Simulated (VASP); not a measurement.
LaAgSb2:

```
La Ag Sb
1.0
     4.40346    0.00000    0.00000
     0.00000    4.40346    0.00000
     0.00000    0.00000   11.06682
La Ag Sb
2 2 4
Direct
  0.00000 0.50000 0.26299
  0.50000 0.00000 0.73701
  0.00000 0.00000 0.00000
  0.50000 0.50000 0.00000
  0.00000 0.50000 0.83331
  0.50000 0.00000 0.16669
  0.00000 0.00000 0.50000
  0.50000 0.50000 0.50000
```

The cell is a database's computed one.

```yaml
Program: VASP 6.6.1
Task: relaxation of cell and atoms
Functional: PBEsol
Potentials_or_basis: VASP PAW PBE potentials, release 64 (La, Ag, Sb)
Cutoff: 600 eV
k_mesh: 8 × 8 × 4
Occupations: methfessel-paxton, width 0.1 eV
Spin: no spin polarisation
```

At the start: pressure -2.9 GPa; volume 26.82 Å³/atom.

Task: How do energy, volume and symmetry change on relaxing?

Result: Over 9 steps the energy falls by 14.3 meV/atom and the volume is 25.54 Å³/atom (-4.8 %); space group P4/nmm (No. 129, to 0.05 Å).

Step by step:
```tsv
step	energy change (eV)	largest force (eV/Å)	pressure (GPa)	volume (Å³)
1	0.0000	0.1946	-2.92	214.59
2	-0.0536	0.2928	2.26	199.76
3	-0.0900	0.1795	0.08	205.31
4	-0.1006	0.1548	0.06	205.01
5	-0.1126	0.0853	0.05	204.17
6	-0.1140	0.0148	-0.06	204.48
7	-0.1140	0.0084	-0.08	204.51
8	-0.1139	0.0077	0.11	204.00
9	-0.1141	0.0024	0.01	204.30
```

Final structure:
```cif
data_structure
_symmetry_space_group_name_H-M 'P 1'
_symmetry_Int_Tables_number 1
_cell_length_a 4.3714
_cell_length_b 4.3714
_cell_length_c 10.6914
_cell_angle_alpha 90.000
_cell_angle_beta 90.000
_cell_angle_gamma 90.000
_cell_volume 204.30
loop_
_atom_site_label
_atom_site_type_symbol
_atom_site_fract_x
_atom_site_fract_y
_atom_site_fract_z
_atom_site_occupancy
La1 La 0.00000 0.50000 0.25875 1
La2 La 0.50000 0.00000 0.74125 1
Ag1 Ag 0.00000 0.00000 0.00000 1
Ag2 Ag 0.50000 0.50000 0.00000 1
Sb1 Sb 0.00000 0.50000 0.82992 1
Sb2 Sb 0.50000 0.00000 0.17008 1
Sb3 Sb 0.00000 0.00000 0.50000 1
Sb4 Sb 0.50000 0.50000 0.50000 1
```

Caveat: the PAW data sets were made with another functional, which shifts forces and pressure a little.

Run time: the PBEsol cell relaxation behind this (8 atoms in its input) took 17 min of wall time on 2 MPI ranks of AMD EPYC 9R45 (Zen 5). The command was `mpirun -np 2 vasp_std > vasp.out`. The host was shared with other jobs, which can slow a run.
